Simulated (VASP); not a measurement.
## ZrS2: energy above the lowest point against volume scale, fitted and tested on a withheld row

System: ZrS2, 1 Zr and 2 S in the cell, space group P-3m1. From the study “ZrS2 with LDA: from relaxation to properties”.

Method: LDA; plane waves and PAW (Zr_sv, S) (VASP 6.6.1). Settings shared by all rows: PAW datasets (Zr_sv, S), PAW release LDA 64, 7×7×4 k-mesh, ENCUT 400 eV, ISMEAR 0, SIGMA 0.05 eV. Semilocal functionals usually underestimate gaps. Spin-orbit coupling is left out; it would split some degenerate bands. The bonds form layers, and without a dispersion term the spacing between them, and what depends on it, is unreliable. No search among competing phases was made, and a listed structure need not be the one stable at ambient conditions. All values are for a static lattice at zero temperature.

Results; the value marked ? is withheld:

```tsv
volume scale	energy above the lowest point (meV/atom)
0.94	29.10
0.96	12.68
0.98	?
1	0.00
1.02	2.45
1.04	10.03
1.06	22.25
```

Q: What energy above the lowest point should the row at volume scale = 0.98 hold? Fit a suitable law to the other rows.

**Law.** Energy against volume follows the Birch–Murnaghan form, which is a polynomial in the Eulerian strain: third order, a cubic in t = (V/1)^(−2/3) − 1. In symbols, E = c0 + c1 t + c2 t² + c3 t³, with energy above the lowest point in meV/atom.

**Fit.** Least squares on 6 rows gives c0 = -0.00454, c1 = 21.1262, c2 = 15895.4 and c3 = 309.979.

```tsv
volume scale	t	computed	fit	computed − fit
0.94	0.042113	29.10	29.099	0.001
0.96	0.027588	12.68	12.683	-0.003
1	0	0.00	-0.005	0.005
1.02	-0.013115	2.45	2.452	-0.002
1.04	-0.025808	10.03	10.032	-0.002
1.06	-0.038101	22.25	22.249	0.001
```

The slope vanishes at t = -6.65e-4, so the minimum lies at V = 1 × (1 + t)^(−3/2) = 1.001.

Shape and fractional positions are held, so this modulus can lie above that of a cell free to relax.

**Prediction.** At volume scale = 0.98, t = 0.01356, so the law predicts 3.205 meV/atom. The computed value is 3.19 meV/atom, 0.015 below the prediction. The row lies between fitted rows, so this is an interpolation. The miss is 5.8 times the rms residual of the fit, 0.003.

Wall times in the study that this comes from, which may hold more runs than are used here (VASP, SCF, LDA, ZrS2, 3 atoms, k-mesh 7×7×4, cutoff 400 eV): 7 runs, 16 to 18 s each, on 2 MPI ranks of Intel Xeon Platinum 8488C (Sapphire Rapids), shared host.

[Lines on the potential files, build, host, timing and source positions are cut from VASP's logs without a mark.]

[Logs are printed without paths, hosts, clocks, repeated set-up lines and the standing remarks that a program may print on its own settings, such as how far it seeks lower states.]

[Hosts, paths, dates, database ids (printed as entryN), source tags and the programs' standing remarks are cut or masked in the printed files.]

[A measured line is paired with the nearest computed mode of its activity, which favours agreement.]

[In band tables of VASP the shares of atoms and orbitals are scaled to a sum of 1 inside the atoms' spheres.]
